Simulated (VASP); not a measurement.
# CdPbS2 (P4/mmm) in VASP: single point with r2SCAN

Aim: the single point of CdPbS2 with r2SCAN.

Program: VASP 6.6.1. These are calculated values, not measurements. Logs are shortened: lines on timing, memory, paths and dates and some standing lists are left out, and cuts for length are marked.

**1. The cell of the first run**

The structure is tetragonal, space group P4/mmm (No. 123). Conventional cell: a = 4.128 Å, b = 4.128 Å, c = 5.845 Å, α = 90.00°, β = 90.00°, γ = 90.00°. Cd (site symmetry 4/mmm) has 6 S at 2.92 Å within 3.8 Å. Pb (site symmetry 4/mmm) has 6 S at 2.92 Å within 3.8 Å. S (site symmetry 4/mmm) has 4 Pb at 2.92 Å and 2 Cd at 2.92 Å within 3.8 Å. S (site symmetry 4/mmm) has 4 Cd at 2.92 Å and 2 Pb at 2.92 Å within 3.8 Å.

**2. Single point, r2SCAN**

Contents of POSCAR:

```
CdPbS2
1.0
    4.1276310206      0.0000000000      0.0000000000
    0.0000000000      4.1276310206      0.0000000000
    0.0000000000      0.0000000000      5.8454848774
Cd Pb S
1 1 2
Direct
    0.0000000000      0.0000000000      0.0000000000
    0.5000000000      0.5000000000      0.5000000000
    0.0000000000      0.0000000000      0.5000000000
    0.5000000000      0.5000000000      0.0000000000
```

Contents of INCAR.step1:

```
SYSTEM = CdPbS2
  ALGO = Normal
  EDIFF = 1E-5
  ENCUT = 550
  GGA = PE
  GGA_COMPAT = .False.
  ISMEAR = -1
  LASPH = .True.
  LCHARG = .False.
  LREAL = .False.
  LWAVE = .True.
  NBANDS = 27
  NELM = 120
  PREC = Accurate
  SIGMA = 0.01
```

Contents of INCAR.step2:

```
SYSTEM = CdPbS2
  ALGO = Normal
  EDIFF = 1E-6
  ENCUT = 550
  GGA_COMPAT = .False.
  ISIF = 2
  ISMEAR = -1
  ISTART = 1
  LASPH = .True.
  LCHARG = .False.
  LMIXTAU = .True.
  LREAL = .False.
  LWAVE = .False.
  METAGGA = R2SCAN
  NBANDS = 27
  NELM = 120
  PREC = Accurate
  SIGMA = 0.01
```

Contents of KPOINTS:

```
k-points
0
Gamma
  4 4 3
  0 0 0
```

Potentials or basis: VASP PAW PBE potentials, release 64 (Cd, Pb_d, S).

Run with:

```sh
$ cat potpaw_PBE.64/Cd/POTCAR potpaw_PBE.64/Pb_d/POTCAR potpaw_PBE.64/S/POTCAR > POTCAR
$ cp INCAR.step1 INCAR
$ mpirun -np 1 vasp_std > vasp.out
$ cp INCAR.step2 INCAR
$ mpirun -np 1 vasp_std > vasp.out
```

OUTCAR:

```text
SYSTEM = CdPbS2
   EDIFF = 1E-6
   ENCUT = 550
   ISIF = 2
   ISMEAR = -1
   ISTART = 1
   LASPH = .True.
   LREAL = .False.
   METAGGA = R2SCAN
   NELM = 120
   PREC = Accurate

 ion  position               nearest neighbor table
   1  0.000  0.000  0.000-   4 2.92   4 2.92   4 2.92   4 2.92   3 2.92   3 2.92
   2  0.500  0.500  0.500-   3 2.92   3 2.92   3 2.92   3 2.92   4 2.92   4 2.92
   3  0.000  0.000  0.500-   2 2.92   2 2.92   2 2.92   2 2.92   1 2.92   1 2.92
   4  0.500  0.500  0.000-   1 2.92   1 2.92   1 2.92   1 2.92   2 2.92   2 2.92

  LATTYP: Found a simple tetragonal cell.
 ALAT       =     4.1276310206
 C/A-ratio  =     1.4161839681

  Lattice vectors:

 A1 = (   4.1276310206,   0.0000000000,   0.0000000000)
 A2 = (   0.0000000000,   4.1276310206,   0.0000000000)
 A3 = (   0.0000000000,   0.0000000000,   5.8454848774)

Analysis of symmetry for initial positions (statically):
=====================================================================
 Subroutine PRICEL returns:
 Original cell was already a primitive cell.

 Routine SETGRP: Setting up the symmetry group for a
 simple tetragonal supercell.

 Subroutine GETGRP returns: Found 16 space group operations
 (whereof 16 operations were pure point group operations)
 out of a pool of 16 trial point group operations.

The static configuration has the point symmetry D_4h.

Analysis of symmetry for dynamics (positions and initial velocities):
=====================================================================
 Subroutine PRICEL returns:
 Original cell was already a primitive cell.

 Routine SETGRP: Setting up the symmetry group for a
 simple tetragonal supercell.

 Subroutine GETGRP returns: Found 16 space group operations
 (whereof 16 operations were pure point group operations)
 out of a pool of 16 trial point group operations.

The dynamic configuration has the point symmetry D_4h.

 Subroutine INISYM returns: Found 16 space group operations
 (whereof 16 operations are pure point group operations),
 and found     1 'primitive' translations

----------------------------------------------------------------------------------------

                                     Primitive cell

  volume of cell :      99.5915

  direct lattice vectors                    reciprocal lattice vectors
     4.127631021  0.000000000  0.000000000     0.242269717  0.000000000  0.000000000
     0.000000000  4.127631021  0.000000000     0.000000000  0.242269717  0.000000000
     0.000000000  0.000000000  5.845484877     0.000000000  0.000000000  0.171072207

  length of vectors
     4.127631021  4.127631021  5.845484877     0.242269717  0.242269717  0.171072207

  position of ions in fractional coordinates (direct lattice)
     0.000000000  0.000000000  0.000000000
     0.500000000  0.500000000  0.500000000
     0.000000000  0.000000000  0.500000000
     0.500000000  0.500000000  0.000000000

  ion indices of the primitive-cell ions
   primitive index   ion index
                 1           1
                 2           2
                 3           3
                 4           4

----------------------------------------------------------------------------------------

 KPOINTS: k-points

Automatic generation of k-mesh.
 Grid dimensions read from file:
 generate k-points for:    4    4    3

 Generating k-lattice:

  Cartesian coordinates                     Fractional coordinates (reciprocal lattice)
     0.060567429  0.000000000  0.000000000     0.250000000  0.000000000  0.000000000
     0.000000000  0.060567429  0.000000000     0.000000000  0.250000000  0.000000000
     0.000000000  0.000000000  0.057024069     0.000000000  0.000000000  0.333333333

  Length of vectors
     0.060567429  0.060567429  0.057024069

  Shift w.r.t. Gamma in fractional coordinates (k-lattice)
     0.000000000  0.000000000  0.000000000

 Subroutine IBZKPT returns following result:
 ===========================================

 Found     12 irreducible k-points:

 Following reciprocal coordinates:
            Coordinates               Weight
  0.000000  0.000000  0.000000      1.000000
  0.250000  0.000000  0.000000      4.000000
  0.500000  0.000000  0.000000      2.000000
  0.250000  0.250000  0.000000      4.000000
  0.500000  0.250000  0.000000      4.000000
  0.500000  0.500000  0.000000      1.000000
  0.000000  0.000000  0.333333      2.000000
  0.250000  0.000000  0.333333      8.000000
  0.500000  0.000000  0.333333      4.000000
  0.250000  0.250000  0.333333      8.000000
  0.500000  0.250000  0.333333      8.000000
  0.500000  0.500000  0.333333      2.000000
   k-points           NKPTS =     12   k-points in BZ     NKDIM =     12   number of bands    NBANDS=     27
   number of dos      NEDOS =    301   number of ions     NIONS =      4
   total plane-waves  NPLWV =  49152
   dimension x,y,z NGX =    32 NGY =   32 NGZ =   48
   dimension x,y,z NGXF=    64 NGYF=   64 NGZF=   96
   ions per type =               1   1   2
   NGX,Y,Z   is equivalent  to a cutoff of  12.89, 12.89, 13.65 a.u.
   NGXF,Y,Z  is equivalent  to a cutoff of  25.78, 25.78, 27.30 a.u.
 SYSTEM =  CdPbS2
   PREC   = accura    normal or accurate (medium, high low for compatibility)
   ISTART =      1    job   : 0-new  1-cont  2-samecut
   ICHARG =      0    charge: 1-file 2-atom 10-const
   ISPIN  =      1    spin polarized calculation?
   LNONCOLLINEAR =      F non collinear calculations
   LSORBIT =      F    spin-orbit coupling
   LASPH  =      T    aspherical Exc in radial PAW
   ENCUT  =  550.0 eV  40.42 Ry    6.36 a.u.   7.89  7.89 11.18*2*pi/ulx,y,z
   NELM   =    120;   NELMIN=  2; NELMDL=  0     # of ELM steps
   EDIFF  = 0.1E-05   stopping-criterion for ELM
   LREAL  =      F    real-space projection
   EDIFFG = 0.1E-04   stopping-criterion for IOM
   NSW    =      0    number of steps for IOM
   IBRION =     -1    ionic relax: 0-MD 1-quasi-New 2-CG
   NFREE  =      0    steps in history (QN), initial steepest desc. (CG)
   ISIF   =      2    stress and relaxation
   ISYM   =      2    0-nonsym 1-usesym 2-fastsym
   POTIM  = 0.5000    time-step for ionic-motion
   TEBEG  =    0.0;   TEEND  =   0.0 temperature during run
   PSTRESS=    0.0 pullay stress
   NELECT =      38.0000    total number of electrons
   NUPDOWN=      -1.0000    fix difference up-down
   EMIN   =  10.00;   EMAX   =-10.00  energy-range for DOS
   EFERMI =   0.00;   METHOD = LEGACY
   ISMEAR =    -1;   SIGMA  =   0.01  broadening in eV -4-tet -1-fermi 0-gaus
   EFERMI_NEDOS =   21; number of points for ismear=-14 and -15
   IALGO  =     38    algorithm
   IMIX   =      4    mixing-type and parameters
     AMIX     =   0.40;   BMIX     =  1.00
     AMIX_MAG =   1.60;   BMIX_MAG =  1.00
  volume/ion in A,a.u.               =      24.90       168.02
  Fermi-wavevector in a.u.,A,eV,Ry     =   1.187395  2.243851 19.182953  1.409907
  Thomas-Fermi vector in A             =   2.323547
   LORBIT       =      0    0 simple, 1 ext, 2 COOP (PROOUT), +10 PAW based schemes
   METAGGA = R2SCAN    functional components
   LHFCALC =     F    Hartree Fock is set to
   AEXX    =    0.0000 exact exchange contribution
   IVDW    =     0    specifies the selected vdW correction
   LEPSILON=     F    determine dielectric tensor
   LRPA    =     F    only Hartree local field effects (RPA)
 non-spin polarized calculation
  energy-cutoff  :      550.00
  volume of cell :       99.59
 maximum number of plane-waves:      2930
 NGX is ok and might be reduce to    32
   NGX = 15   NGY = 15   NGZ = 23

 number of electron      37.9999996 magnetization

 Free energy of the ion-electron system (eV)
  ---------------------------------------------------
  ext. energy  EPLUGINS =         0.00000000
  ---------------------------------------------------
  free energy    TOTEN  =       -94.82229214 eV

  energy without entropy =      -94.82113690  energy(sigma->0) =      -94.82171452

 E-fermi :   4.1238     XC(G=0): -10.2295

 val. band max:        3.7393758155   @ k =   0.5000   0.0000   0.0000
 cond. band min:       4.1238394243   @ k =   0.5000   0.0000   0.3333
 fundamental gap:      0.3844636088
 Fermi energy:         4.1238394243

 k-point     1 :       0.0000    0.0000    0.0000
  band No.  band energies     occupation
      1     -13.2333      2.00000
      2     -13.1714      2.00000
      3     -13.1276      2.00000
      4     -13.0995      2.00000
      5     -13.0995      2.00000
      6      -9.8355      2.00000
[... 19 lines left out ...]
     26      11.9454      0.00000
     27      12.0093      0.00000

 k-point     2 :       0.2500    0.0000    0.0000
  band No.  band energies     occupation
      1     -13.2078      2.00000
      2     -13.1475      2.00000
      3     -13.1473      2.00000
      4     -13.1091      2.00000
      5     -13.0984      2.00000
      6      -9.5180      2.00000
[... 19 lines left out ...]
     26      11.2852      0.00000
     27      12.0656      0.00000

 k-point     3 :       0.5000    0.0000    0.0000
  band No.  band energies     occupation
      1     -13.1892      2.00000
      2     -13.1671      2.00000
      3     -13.1186      2.00000
      4     -13.1170      2.00000
      5     -13.0973      2.00000
      6      -8.9116      2.00000
[... 19 lines left out ...]
     26      10.1017      0.00000
     27      13.5823      0.00000

 k-point     4 :       0.2500    0.2500    0.0000
  band No.  band energies     occupation
      1     -13.2039      2.00000
      2     -13.1737      2.00000
      3     -13.1289      2.00000
      4     -13.1081      2.00000
      5     -13.1071      2.00000
      6      -9.2195      2.00000
[... 19 lines left out ...]
     26      11.1139      0.00000
     27      11.2984      0.00000

 k-point     5 :       0.5000    0.2500    0.0000
  band No.  band energies     occupation
      1     -13.2371      2.00000
      2     -13.1680      2.00000
      3     -13.1167      2.00000
      4     -13.1061      2.00000
      5     -13.1038      2.00000
      6      -8.6874      2.00000
[... 19 lines left out ...]
     26      11.4034      0.00000
     27      11.7443      0.00000

 k-point     6 :       0.5000    0.5000    0.0000
  band No.  band energies     occupation
      1     -13.3025      2.00000
      2     -13.1537      2.00000
      3     -13.1148      2.00000
      4     -13.1148      2.00000
      5     -13.0836      2.00000
      6      -8.6720      2.00000
[... 19 lines left out ...]
     26      12.7492      0.00000
     27      12.7492      0.00000

 k-point     7 :       0.0000    0.0000    0.3333
  band No.  band energies     occupation
      1     -13.2118      2.00000
      2     -13.1713      2.00000
      3     -13.1276      2.00000
      4     -13.1000      2.00000
      5     -13.1000      2.00000
      6      -9.5743      2.00000
[... 19 lines left out ...]
     26      10.6606      0.00000
     27      12.0769      0.00000

 k-point     8 :       0.2500    0.0000    0.3333
  band No.  band energies     occupation
      1     -13.1874      2.00000
      2     -13.1475      2.00000
      3     -13.1449      2.00000
      4     -13.1099      2.00000
      5     -13.0990      2.00000
      6      -9.2936      2.00000
[... 19 lines left out ...]
     26      10.5995      0.00000
     27      11.6463      0.00000

 k-point     9 :       0.5000    0.0000    0.3333
  band No.  band energies     occupation
      1     -13.1722      2.00000
      2     -13.1672      2.00000
      3     -13.1198      2.00000
      4     -13.1099      2.00000
      5     -13.0980      2.00000
      6      -8.8432      2.00000
[... 19 lines left out ...]
     26       9.6957      0.00000
     27      13.6816      0.00000

 k-point    10 :       0.2500    0.2500    0.3333
  band No.  band energies     occupation
      1     -13.1989      2.00000
      2     -13.1548      2.00000
      3     -13.1289      2.00000
      4     -13.1089      2.00000
      5     -13.1078      2.00000
      6      -9.0212      2.00000
[... 19 lines left out ...]
     26      10.1576      0.00000
     27      12.6584      0.00000

 k-point    11 :       0.5000    0.2500    0.3333
  band No.  band energies     occupation
      1     -13.2366      2.00000
      2     -13.1458      2.00000
      3     -13.1176      2.00000
      4     -13.1068      2.00000
      5     -13.1015      2.00000
      6      -8.6595      2.00000
[... 19 lines left out ...]
     26      10.5433      0.00000
     27      12.2498      0.00000

 k-point    12 :       0.5000    0.5000    0.3333
  band No.  band energies     occupation
      1     -13.3016      2.00000
      2     -13.1290      2.00000
      3     -13.1155      2.00000
      4     -13.1155      2.00000
      5     -13.0836      2.00000
      6      -8.6638      2.00000
[... 19 lines left out ...]
     26      10.5936      0.00000
     27      13.1717      0.00000

------------------------ aborting loop because EDIFF is reached ----------------------------------------

  FORCE on cell =-STRESS in cart. coord.  units (eV):
  Direction    XX          YY          ZZ          XY          YZ          ZX
  --------------------------------------------------------------------------------------
  -------------------------------------------------------------------------------------
  Total       -1.8743229     -1.8743229     -2.4852602      0.0000000      0.0000000      0.0000000
  in kB      -30.1531520    -30.1531520    -39.9816004      0.0000000      0.0000000      0.0000000
  external PRESSURE =     -33.4293015 kB  Pullay stress =       0.0000000 kB

 VOLUME and BASIS-vectors are now :
 -----------------------------------------------------------------------------
  energy-cutoff  :      550.00
  volume of cell :       99.59
      direct lattice vectors                 reciprocal lattice vectors
     4.127631021  0.000000000  0.000000000     0.242269717  0.000000000  0.000000000
     0.000000000  4.127631021  0.000000000     0.000000000  0.242269717  0.000000000
     0.000000000  0.000000000  5.845484877     0.000000000  0.000000000  0.171072207

 POSITION                                       TOTAL-FORCE (eV/Angst)
 -----------------------------------------------------------------------------------
      0.00000      0.00000      0.00000         0.000000      0.000000      0.000000
      2.06382      2.06382      2.92274         0.000000      0.000000      0.000000
      0.00000      0.00000      2.92274         0.000000      0.000000      0.000000
      2.06382      2.06382      0.00000         0.000000      0.000000      0.000000
 -----------------------------------------------------------------------------------
    total drift:                                0.000000      0.000000     -0.000000

  FREE ENERGIE OF THE ION-ELECTRON SYSTEM (eV)
  ---------------------------------------------------
  free  energy   TOTEN  =       -94.8222921419 eV

  energy  without entropy=      -94.8211368966  energy(sigma->0) =      -94.82171452
```

It took 87 s on 1 thread of Intel Xeon (Emerald Rapids), shared host; peak memory 0.24 GiB.

Results:

```
Free energy            : -94.8223 eV
Pressure               : -3.3 GPa
Band gap on the k mesh : zero (bands 19 and 20 overlap by 0.67 eV)
```

Caveat: the k points lie up to 0.38 Å⁻¹ apart, too coarse for converged energies and pressures of a metal; semilocal functionals underestimate gaps, and a narrow one can read as zero; the PAW data sets were made with another functional, which shifts forces and pressure a little; spin-orbit coupling is left out, which moves the levels of the heavy elements.

The gap in the log of VASP goes by the Fermi energy; the results here count the filled bands.